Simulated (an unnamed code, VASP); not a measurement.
**Zr17Ti32N32O34 (amorphous ZrO2 against TiN(100), 9.3 A): VASP beside the unnamed code**

Aim: how closely do two programs agree when they are given the same cell, functional and k mesh? The structure shown is the start of the unnamed-code relaxation below; VASP solves that cell, so the two are compared at the walk's first step.

Method: plane waves, with VASP 6.6.1 beside it; PBE, in the unnamed code.

## 1. The starting structure

The cell holds 115 atoms: 32 Ti, 32 N, 17 Zr and 34 O. Its edges and angles: a = 8.500 Å, b = 8.500 Å, c = 17.729 Å, α = 90.0°, β = 90.0°, γ = 90.0°. It derives from TiN (4 planes of rocksalt TiN(100)). A slab of 4 planes of rocksalt TiN(100) (starting lattice constant a = 4.25 A), 8.50 x 8.50 A in plane. 51 atoms (17 Zr, 34 O) packed at random between the slab and its periodic image at 5.2 g/cm^3 (a layer of 9.3 A) and pushed apart as soft spheres. Langevin MD at fixed cell with the MACE-MP-0b2 small potential (Batatia et al., arXiv:2401.00096), steps of 2 fs: 0.84 ps at 3200 K with the crystal held, 3200 to 1100 K in 2.4 ps with the crystal held, 1100 to 300 K in 1.2 ps with its inner planes held; soft walls kept the melt out of the crystal while it was held. Then all atoms and the cell's height relaxed. The structure's axis is c.

## 2. The unnamed code: relaxation, PBE

The unnamed code runs on its default PAW (the set named soft_2) files.

The two programs are compared at the cell with which this relaxation starts, whose forces are those of its first step.

Contents of input.yaml:

```yaml
crystal:
  lattice:
    - [8.5, 0.0, 0.0]
    - [0.0, 8.5, 0.0]
    - [0.0, 0.0, 17.72889]
  atoms:
    - { symbol: Ti, position: [0.99722, 4.0e-05, 0.16317] }
    - { symbol: "N", position: [0.24671, 0.00039, 0.16448] }
    - { symbol: Ti, position: [0.99005, 0.26208, 0.04951] }
    - { symbol: "N", position: [0.24571, 0.25206, 0.0436] }
    - { symbol: Ti, position: [0.25012, 0.00481, 0.04975] }
    - { symbol: "N", position: [0.99291, 0.00346, 0.0438] }
    - { symbol: Ti, position: [0.2471, 0.25068, 0.16491] }
    - { symbol: "N", position: [0.99646, 0.25079, 0.16484] }
    - { symbol: Ti, position: [0.00308, 0.0079, 0.40001] }
    - { symbol: "N", position: [0.25317, 0.9985, 0.40502] }
    - { symbol: Ti, position: [0.99864, 0.24992, 0.28363] }
    - { symbol: "N", position: [0.2491, 0.24978, 0.2849] }
    - { symbol: Ti, position: [0.24956, 0.99857, 0.28451] }
    - { symbol: "N", position: [0.99969, 0.9996, 0.28464] }
    - { symbol: Ti, position: [0.25054, 0.24478, 0.40083] }
    - { symbol: "N", position: [0.00233, 0.25106, 0.40178] }
    - { symbol: Ti, position: [0.99628, 0.50203, 0.16731] }
    - { symbol: "N", position: [0.247, 0.50058, 0.1669] }
    - { symbol: Ti, position: [0.98882, 0.7459, 0.05057] }
    - { symbol: "N", position: [0.24518, 0.75135, 0.04026] }
    - { symbol: Ti, position: [0.24834, 0.49787, 0.05115] }
    - { symbol: "N", position: [0.99538, 0.5034, 0.04824] }
    - { symbol: Ti, position: [0.24731, 0.75021, 0.1638] }
    - { symbol: "N", position: [0.99719, 0.75138, 0.16609] }
    - { symbol: Ti, position: [0.99862, 0.49296, 0.40203] }
    - { symbol: "N", position: [0.24745, 0.49862, 0.41228] }
    - { symbol: Ti, position: [1.0e-05, 0.74996, 0.28782] }
    - { symbol: "N", position: [0.24919, 0.74908, 0.28565] }
    - { symbol: Ti, position: [0.24801, 0.50018, 0.28818] }
    - { symbol: "N", position: [0.99785, 0.5003, 0.28668] }
    - { symbol: Ti, position: [0.25224, 0.75239, 0.40052] }
    - { symbol: "N", position: [0.00263, 0.75318, 0.41053] }
    - { symbol: Ti, position: [0.49605, 0.99922, 0.16477] }
    - { symbol: "N", position: [0.74642, 0.0002, 0.16467] }
    - { symbol: Ti, position: [0.49807, 0.25499, 0.04882] }
    - { symbol: "N", position: [0.74437, 0.24987, 0.04408] }
    - { symbol: Ti, position: [0.73664, 0.00016, 0.05041] }
    - { symbol: "N", position: [0.49399, 0.00261, 0.04383] }
    - { symbol: Ti, position: [0.74585, 0.25117, 0.16551] }
    - { symbol: "N", position: [0.49663, 0.2502, 0.16443] }
    - { symbol: Ti, position: [0.50542, 0.00359, 0.40212] }
    - { symbol: "N", position: [0.754, 0.99622, 0.40278] }
    - { symbol: Ti, position: [0.49873, 0.24902, 0.28414] }
    - { symbol: "N", position: [0.74879, 0.2493, 0.2857] }
    - { symbol: Ti, position: [0.74971, 0.99943, 0.28359] }
    - { symbol: "N", position: [0.49957, 0.99861, 0.28503] }
    - { symbol: Ti, position: [0.75151, 0.24085, 0.4039] }
    - { symbol: "N", position: [0.5011, 0.24789, 0.40329] }
    - { symbol: Ti, position: [0.4976, 0.50131, 0.16702] }
    - { symbol: "N", position: [0.74649, 0.49952, 0.1653] }
    - { symbol: Ti, position: [0.50047, 0.74794, 0.04657] }
    - { symbol: "N", position: [0.74425, 0.75003, 0.04636] }
    - { symbol: Ti, position: [0.74369, 0.50013, 0.04578] }
    - { symbol: "N", position: [0.49617, 0.50148, 0.04746] }
    - { symbol: Ti, position: [0.74617, 0.74848, 0.16637] }
    - { symbol: "N", position: [0.49629, 0.75052, 0.16484] }
    - { symbol: Ti, position: [0.49711, 0.49057, 0.40159] }
    - { symbol: "N", position: [0.74783, 0.49459, 0.41187] }
    - { symbol: Ti, position: [0.49813, 0.74867, 0.28819] }
    - { symbol: "N", position: [0.74875, 0.74801, 0.28494] }
    - { symbol: Ti, position: [0.74821, 0.49817, 0.28882] }
    - { symbol: "N", position: [0.49838, 0.4993, 0.28634] }
    - { symbol: Ti, position: [0.75044, 0.75373, 0.3988] }
    - { symbol: "N", position: [0.50138, 0.74728, 0.41097] }
    - { symbol: Zr, position: [0.49571, 0.65455, 0.72471] }
    - { symbol: Zr, position: [0.99613, 0.77151, 0.53696] }
    - { symbol: Zr, position: [0.97155, 0.02099, 0.91916] }
    - { symbol: Zr, position: [0.51745, 0.7544, 0.54524] }
    - { symbol: Zr, position: [0.22696, 0.28379, 0.89029] }
    - { symbol: Zr, position: [0.61923, 0.37295, 0.8523] }
    - { symbol: Zr, position: [0.73706, 0.47445, 0.54524] }
    - { symbol: Zr, position: [0.24239, 0.73417, 0.91269] }
    - { symbol: Zr, position: [0.238, 0.47803, 0.54976] }
    - { symbol: Zr, position: [0.2948, 0.03973, 0.56909] }
    - { symbol: Zr, position: [0.09782, 0.85758, 0.73804] }
    - { symbol: Zr, position: [0.49878, 0.00732, 0.88237] }
    - { symbol: Zr, position: [0.59715, 0.03881, 0.70498] }
    - { symbol: Zr, position: [0.93421, 0.17235, 0.60241] }
    - { symbol: Zr, position: [0.94305, 0.49963, 0.72041] }
    - { symbol: Zr, position: [0.77282, 0.72445, 0.86878] }
    - { symbol: Zr, position: [0.28961, 0.3133, 0.71795] }
    - { symbol: O, position: [0.44515, 0.86481, 0.65257] }
    - { symbol: O, position: [0.78282, 0.24192, 0.51758] }
    - { symbol: O, position: [0.48633, 0.77305, 0.92652] }
    - { symbol: O, position: [0.00431, 0.25649, 0.93334] }
    - { symbol: O, position: [0.73341, 0.963, 0.92499] }
    - { symbol: O, position: [0.03704, 0.00916, 0.52165] }
    - { symbol: O, position: [0.60761, 0.85314, 0.78936] }
    - { symbol: O, position: [0.10116, 0.3524, 0.64125] }
    - { symbol: O, position: [0.75885, 0.73806, 0.5156] }
    - { symbol: O, position: [0.70862, 0.5449, 0.77736] }
    - { symbol: O, position: [0.25316, 0.50248, 0.93408] }
    - { symbol: O, position: [0.25083, 0.2485, 0.51733] }
    - { symbol: O, position: [0.33949, 0.14137, 0.80362] }
    - { symbol: O, position: [0.98967, 0.00291, 0.80721] }
    - { symbol: O, position: [0.47885, 0.245, 0.92939] }
    - { symbol: O, position: [0.48949, 0.50318, 0.5188] }
    - { symbol: O, position: [0.95794, 0.68917, 0.79552] }
    - { symbol: O, position: [0.24456, 0.00268, 0.92696] }
    - { symbol: O, position: [0.33807, 0.52762, 0.65775] }
    - { symbol: O, position: [0.65659, 0.16362, 0.80235] }
    - { symbol: O, position: [0.01852, 0.69308, 0.65249] }
    - { symbol: O, position: [0.73412, 0.51769, 0.92757] }
    - { symbol: O, position: [0.79507, 0.00931, 0.6507] }
    - { symbol: O, position: [0.42364, 0.45207, 0.79607] }
    - { symbol: O, position: [0.99484, 0.5165, 0.52121] }
    - { symbol: O, position: [0.99352, 0.76663, 0.93274] }
    - { symbol: O, position: [0.50319, 0.9897, 0.51548] }
    - { symbol: O, position: [0.8016, 0.36175, 0.65068] }
    - { symbol: O, position: [0.09939, 0.37487, 0.79076] }
    - { symbol: O, position: [0.13567, 0.03558, 0.6593] }
    - { symbol: O, position: [0.43673, 0.17983, 0.64814] }
    - { symbol: O, position: [0.28867, 0.76597, 0.79304] }
    - { symbol: O, position: [0.25545, 0.74954, 0.53104] }
    - { symbol: O, position: [0.64056, 0.62851, 0.63328] }
kpoints:
  mp_grid: { grid: [2, 2, 1] }
hamiltonian:
  xc: pbe
scf:
  occupations: { method: fermi_dirac, width: 0.1 }
output:
  forces: true
relax:
  f_tol: 0.08
  max_steps: 90
  cell: { fix: [a, b, alpha, beta, gamma] }
```

Started as:

```sh
dft run input.yaml --threads 8 --pin off --max-ram 15872MiB --backend cpu --events-out ev --progress --plain --runs-dir out
```

Numbers of over 12 decimals in the logs are rounded to 6 here.

Log:

```text
Engine: dft, aarch64-unknown-linux-gnu
Pseudopotentials: kind: paw
Pseudopotential: Ti, paw, valence charge 12, recommended cutoff 420 eV (normal), Ti.paw
Pseudopotential: N, paw, valence charge 5, recommended cutoff 420 eV (normal), N.paw
Pseudopotential: Zr, paw, valence charge 12, recommended cutoff 420 eV (normal), Zr.paw
Pseudopotential: O, paw, valence charge 6, recommended cutoff 420 eV (normal), O.paw
Functional definition: PBE
  parameter kappa = 0.804
  parameter beta = 0.066725
  exchange = pbe_x(kappa = kappa, mu = beta*pi^2/3)
  correlation = pbe_c(beta = beta)
Crystal: 115 atoms, lattice volume = 1280.912 Å³
Basis set: ecut = 420 eV, 25003 PW (Γ), exchange–correlation on 120×120×240 points (8 copies of the dense FFT grid, shifted against one another)
Bands: 591, of which v1, the nominal top of the filled ones, is band 476 counted from 1 (475 counted from 0)
Symmetry: 1 space group operations
Space group: P1 (ITA 1), of the structure as read, at distance tolerance 1.1e-4 Å
k-points: 4
Non-local potential: Ti, projectors of the file, l = 0: 3, l = 1: 2, l = 2: 3, l = 3: 1
Non-local potential: N, projectors of the file, l = 0: 2, l = 1: 2, l = 2: 1
Non-local potential: Zr, projectors of the file, l = 0: 3, l = 1: 2, l = 2: 2, l = 3: 2
Non-local potential: O, projectors of the file, l = 0: 2, l = 1: 2, l = 2: 1
PAW form: soft (Blöchl's): semilocal exchange-correlation on the pseudo side does not see the compensation charge
PAW one-centre angular grid: Ti, 590 points (default); XC on 64 Gauss nodes
PAW one-centre angular grid: N, 110 points (default); XC on 64 Gauss nodes
PAW one-centre angular grid: Zr, 590 points (default); XC on 64 Gauss nodes
PAW one-centre angular grid: O, 110 points (default); XC on 64 Gauss nodes
Initial density: superposition of atomic densities (neutral atoms: chi_scale 0, normalization atom), corrected by the library's trained network
Initial wavefunctions: pseudopotential atomic-orbital guess
Functional: x = pbe(κ = 0.804, μ = 0.219515), c = pbe(β = 0.066725)
SCF iter   1: F=—  HF=-182882.088833 eV  |F-HF|=—  |Δ(HF+E_count)|=         —  Δρ=7.30e-3  dr2=5.02e0  ethr=1.77e-3  ⟨swp⟩=4.0  Hψ=8832  notcnv=0
preconditioner: auto → LDOS  [metal: Δε(μ)=0.046 eV  Ē_g=9.361 eV  σ=0.100 eV  W_gap=0.11  n_scr=386 (ndim 8)  ℏωp=24.6 eV  f_vac=0.036  D(μ)=28.58/eV (n_scr^D=174)  β→1.0]
SCF iter   2: F=—  HF=-182882.621923 eV  |F-HF|=—  |Δ(HF+E_count)|=   5.33e-1  Δρ=1.33e-2  dr2=3.52e1  ethr=5.27e-4  ⟨swp⟩=3.2  Hψ=4289  notcnv=0  recentre
SCF iter   3: F=—  HF=-182881.860432 eV  |F-HF|=—  |Δ(HF+E_count)|=   7.61e-1  Δρ=4.30e-3  dr2=2.56e0  ethr=5.27e-4  ⟨swp⟩=3.0  Hψ=4366  notcnv=0
SCF iter   4: F=—  HF=-182881.727667 eV  |F-HF|=—  |Δ(HF+E_count)|=   1.33e-1  Δρ=1.60e-3  dr2=2.06e-1  ethr=2.69e-4  ⟨swp⟩=1.0  Hψ=2364  notcnv=0
SCF iter   5: F=—  HF=-182881.713043 eV  |F-HF|=—  |Δ(HF+E_count)|=   1.46e-2  Δρ=5.84e-4  dr2=4.23e-2  ethr=2.16e-5  ⟨swp⟩=1.8  Hψ=2742  notcnv=0
SCF iter   6: F=—  HF=-182881.711229 eV  |F-HF|=—  |Δ(HF+E_count)|=   1.81e-3  Δρ=2.97e-4  dr2=7.74e-3  ethr=4.45e-6  ⟨swp⟩=1.8  Hψ=2368  notcnv=0
SCF iter   7: F=—  HF=-182881.710737 eV  |F-HF|=—  |Δ(HF+E_count)|=   4.92e-4  Δρ=1.25e-4  dr2=5.95e-4  ethr=8.13e-7  ⟨swp⟩=2.0  Hψ=3358  notcnv=0
SCF iter   8: F=—  HF=-182881.710702 eV  |F-HF|=—  |Δ(HF+E_count)|=   3.45e-5  Δρ=5.46e-5  dr2=1.86e-4  ethr=6.25e-8  ⟨swp⟩=2.0  Hψ=3981  notcnv=0
SCF iter   9: F=—  HF=-182881.710699 eV  |F-HF|=—  |Δ(HF+E_count)|=   3.22e-6  Δρ=1.89e-5  dr2=1.99e-5  ethr=1.95e-8  ⟨swp⟩=2.0  Hψ=3129  notcnv=0
SCF iter  10: F=—  HF=-182881.707978 eV  |F-HF|=—  |Δ(HF+E_count)|=   2.72e-3  Δρ=1.76e-5  dr2=2.02e-6  ethr=2.10e-9  ⟨swp⟩=2.0  Hψ=4370  notcnv=0
SCF iter  11: F=—  HF=-182881.707978 eV  |F-HF|=—  |Δ(HF+E_count)|=   5.98e-7  Δρ=8.95e-6  dr2=4.49e-7  ethr=2.12e-10  ⟨swp⟩=2.0  Hψ=3400  notcnv=0
SCF iter  12: F=—  HF=-182881.707979 eV  |F-HF|=—  |Δ(HF+E_count)|=   3.55e-7  Δρ=4.20e-6  dr2=2.34e-7  ethr=1.05e-11  ⟨swp⟩=4.0  Hψ=7279  notcnv=0
SCF iter  13: F=-182881.707979 eV  HF=-182881.707979 eV  |F-HF|=1.74e-8  |Δ(HF+E_count)|=   4.03e-8  Δρ=1.17e-6  dr2=2.17e-8  ethr=1.05e-11  ⟨swp⟩=2.0  Hψ=7171  notcnv=0
SCF 1 converged in 13 iterations: F = -182881.707979 eV  dr2 = 2.17e-8
  greatest PAW one-centre occupation: 0.999 electrons in one spin orbital (limit 2), on the Ti atom at site 40 (counted from 0), in its partial waves of l = 0
relax step   1: F+E_penalty+E_count = -182881.70797854 eV  Δ(F+E_penalty+E_count) = +0.000e0 eV  max|allowed force component| = 1.151e0 eV/Å  Δτ_max = 0.0000 Å  P = -2.073 GPa  Ω = 1280.912 Å³  fix = [a, b, alpha, beta, gamma]  reactions: a -3.179, b -1.970 GPa; alpha -0.565, beta +1.522, gamma -1.148 GPa/rad  (13 SCF iters, dr2 threshold 1.00e-7 eV, accepted)
Crystal: 115 atoms, lattice volume = 1271.646 Å³
[...]
- { symbol: Ti, position: [0.000649007, 0.012401, 0.401158] }
    - { symbol: N, position: [0.253017, 1.000987, 0.408872] }
    - { symbol: Ti, position: [1.000157, 0.250437, 0.282457] }
    - { symbol: N, position: [0.250312, 0.250376, 0.285936] }
    - { symbol: Ti, position: [0.250999, 0.999768, 0.283559] }
    - { symbol: N, position: [1.000677, 1.001053, 0.285178] }
    - { symbol: Ti, position: [0.253242, 0.246613, 0.401747] }
    - { symbol: N, position: [0.00227729, 0.251662, 0.402064] }
    - { symbol: Ti, position: [0.997826, 0.501086, 0.168925] }
    - { symbol: N, position: [0.248305, 0.500350, 0.166234] }
    - { symbol: Ti, position: [0.987341, 0.738022, 0.048976] }
    - { symbol: N, position: [0.245465, 0.749227, 0.040673] }
    - { symbol: Ti, position: [0.249827, 0.493409, 0.050146] }
    - { symbol: N, position: [0.996320, 0.501153, 0.047989] }
    - { symbol: Ti, position: [0.247890, 0.750595, 0.164768] }
    - { symbol: N, position: [0.997889, 0.750213, 0.165789] }
    - { symbol: Ti, position: [0.996168, 0.488479, 0.402756] }
    - { symbol: N, position: [0.247791, 0.501908, 0.413845] }
    - { symbol: Ti, position: [0.00079716, 0.751248, 0.287020] }
    - { symbol: N, position: [0.250224, 0.750949, 0.286076] }
    - { symbol: Ti, position: [0.248906, 0.501761, 0.286174] }
    - { symbol: N, position: [0.999223, 0.500243, 0.287592] }
    - { symbol: Ti, position: [0.257147, 0.757224, 0.402545] }
    - { symbol: N, position: [0.00214469, 0.754328, 0.410142] }
    - { symbol: Ti, position: [0.497541, 0.999031, 0.165136] }
    - { symbol: N, position: [0.747886, -0.000320609, 0.163634] }
    - { symbol: Ti, position: [0.501166, 0.256888, 0.048984] }
    - { symbol: N, position: [0.746657, 0.248967, 0.044067] }
    - { symbol: Ti, position: [0.737931, -0.000187204, 0.049407] }
    - { symbol: N, position: [0.495718, 0.000442249, 0.038841] }
    - { symbol: Ti, position: [0.749034, 0.249527, 0.166680] }
    - { symbol: N, position: [0.498535, 0.250378, 0.163555] }
    - { symbol: Ti, position: [0.505946, 0.00816481, 0.403544] }
    - { symbol: N, position: [0.753577, 0.999875, 0.403088] }
    - { symbol: Ti, position: [0.500345, 0.250147, 0.281880] }
    - { symbol: N, position: [0.749888, 0.249739, 0.286621] }
    - { symbol: Ti, position: [0.750300, 0.998948, 0.282062] }
    - { symbol: N, position: [0.500482, 1.000143, 0.285580] }
    - { symbol: Ti, position: [0.750533, 0.241754, 0.403897] }
    - { symbol: N, position: [0.502100, 0.249330, 0.402764] }
    - { symbol: Ti, position: [0.498148, 0.501344, 0.168644] }
    - { symbol: N, position: [0.747740, 0.499584, 0.164883] }
    - { symbol: Ti, position: [0.503918, 0.742563, 0.046938] }
    - { symbol: N, position: [0.746028, 0.748568, 0.045742] }
    - { symbol: Ti, position: [0.744421, 0.497430, 0.046872] }
    - { symbol: N, position: [0.496801, 0.500135, 0.047601] }
    - { symbol: Ti, position: [0.748120, 0.749189, 0.167627] }
    - { symbol: N, position: [0.498217, 0.749980, 0.164402] }
    - { symbol: Ti, position: [0.501062, 0.489339, 0.402589] }
    - { symbol: N, position: [0.749149, 0.497851, 0.411083] }
    - { symbol: Ti, position: [0.499494, 0.750100, 0.285371] }
    - { symbol: N, position: [0.749647, 0.749990, 0.285913] }
    - { symbol: Ti, position: [0.749035, 0.500104, 0.285452] }
    - { symbol: N, position: [0.499197, 0.499770, 0.287354] }
    - { symbol: Ti, position: [0.747188, 0.759453, 0.400854] }
    - { symbol: N, position: [0.500977, 0.749710, 0.409886] }
    - { symbol: Zr, position: [0.486334, 0.646147, 0.728261] }
    - { symbol: Zr, position: [0.993782, 0.766779, 0.532369] }
    - { symbol: Zr, position: [0.976789, 0.014891, 0.920743] }
    - { symbol: Zr, position: [0.514942, 0.755789, 0.548989] }
    - { symbol: Zr, position: [0.228370, 0.282963, 0.885580] }
    - { symbol: Zr, position: [0.616365, 0.367347, 0.850738] }
    - { symbol: Zr, position: [0.735910, 0.478154, 0.548451] }
    - { symbol: Zr, position: [0.245018, 0.729325, 0.916752] }
    - { symbol: Zr, position: [0.239721, 0.481963, 0.547527] }
    - { symbol: Zr, position: [0.286546, 0.033467, 0.561080] }
    - { symbol: Zr, position: [0.103993, 0.869340, 0.737128] }
    - { symbol: Zr, position: [0.499911, 0.00534794, 0.888572] }
    - { symbol: Zr, position: [0.586780, 0.033250, 0.707869] }
    - { symbol: Zr, position: [0.928688, 0.176670, 0.605150] }
    - { symbol: Zr, position: [0.949585, 0.512132, 0.718651] }
    - { symbol: Zr, position: [0.766975, 0.720055, 0.871524] }
    - { symbol: Zr, position: [0.280820, 0.294408, 0.710888] }
    - { symbol: O, position: [0.431605, 0.858347, 0.655603] }
    - { symbol: O, position: [0.780346, 0.247670, 0.521212] }
    - { symbol: O, position: [0.490102, 0.765341, 0.923713] }
    - { symbol: O, position: [0.012314, 0.248846, 0.928391] }
    - { symbol: O, position: [0.738995, 0.960990, 0.920841] }
    - { symbol: O, position: [0.027262, 0.010201, 0.526958] }
    - { symbol: O, position: [0.593316, 0.850988, 0.791038] }
    - { symbol: O, position: [0.095682, 0.361161, 0.638622] }
    - { symbol: O, position: [0.753909, 0.739014, 0.519886] }
    - { symbol: O, position: [0.698003, 0.547748, 0.781081] }
    - { symbol: O, position: [0.250118, 0.497555, 0.929098] }
    - { symbol: O, position: [0.254359, 0.250660, 0.521125] }
    - { symbol: O, position: [0.341411, 0.128051, 0.798512] }
    - { symbol: O, position: [1.006377, 0.013058, 0.807541] }
    - { symbol: O, position: [0.474390, 0.244335, 0.926228] }
    - { symbol: O, position: [0.494314, 0.506245, 0.520871] }
    - { symbol: O, position: [0.940230, 0.706762, 0.788273] }
    - { symbol: O, position: [0.245846, -0.00155567, 0.925013] }
    - { symbol: O, position: [0.340693, 0.513332, 0.657744] }
    - { symbol: O, position: [0.657149, 0.159818, 0.804105] }
    - { symbol: O, position: [0.029260, 0.701644, 0.651097] }
    - { symbol: O, position: [0.736527, 0.511574, 0.924876] }
    - { symbol: O, position: [0.792966, 0.022001, 0.658595] }
    - { symbol: O, position: [0.418096, 0.434010, 0.794769] }
    - { symbol: O, position: [0.991662, 0.515185, 0.522277] }
    - { symbol: O, position: [0.992616, 0.761201, 0.927927] }
    - { symbol: O, position: [0.503747, 0.989150, 0.519633] }
    - { symbol: O, position: [0.803712, 0.373359, 0.654089] }
    - { symbol: O, position: [0.098282, 0.377884, 0.787084] }
    - { symbol: O, position: [0.144726, 0.060742, 0.661306] }
    - { symbol: O, position: [0.442276, 0.175809, 0.646763] }
    - { symbol: O, position: [0.275111, 0.753706, 0.793513] }
    - { symbol: O, position: [0.254917, 0.757844, 0.531391] }
    - { symbol: O, position: [0.634773, 0.633918, 0.637747] }
```

It took 10 min on 8 threads of Arm Neoverse V2, shared host; peak memory 10 GiB.

(Continued in part 2 of 2.)

[Lines on the potential files, build, host, timing and source positions are cut from VASP's logs without a mark.]

[Logs are printed without paths, hosts, clocks, repeated set-up lines and the standing remarks that a program may print on its own settings, such as how far it seeks lower states.]

[Hosts, paths, dates, database ids (printed as entryN), source tags and the programs' standing remarks are cut or masked in the printed files.]

[VASP runs that did not converge can be left out without a line of their own.]
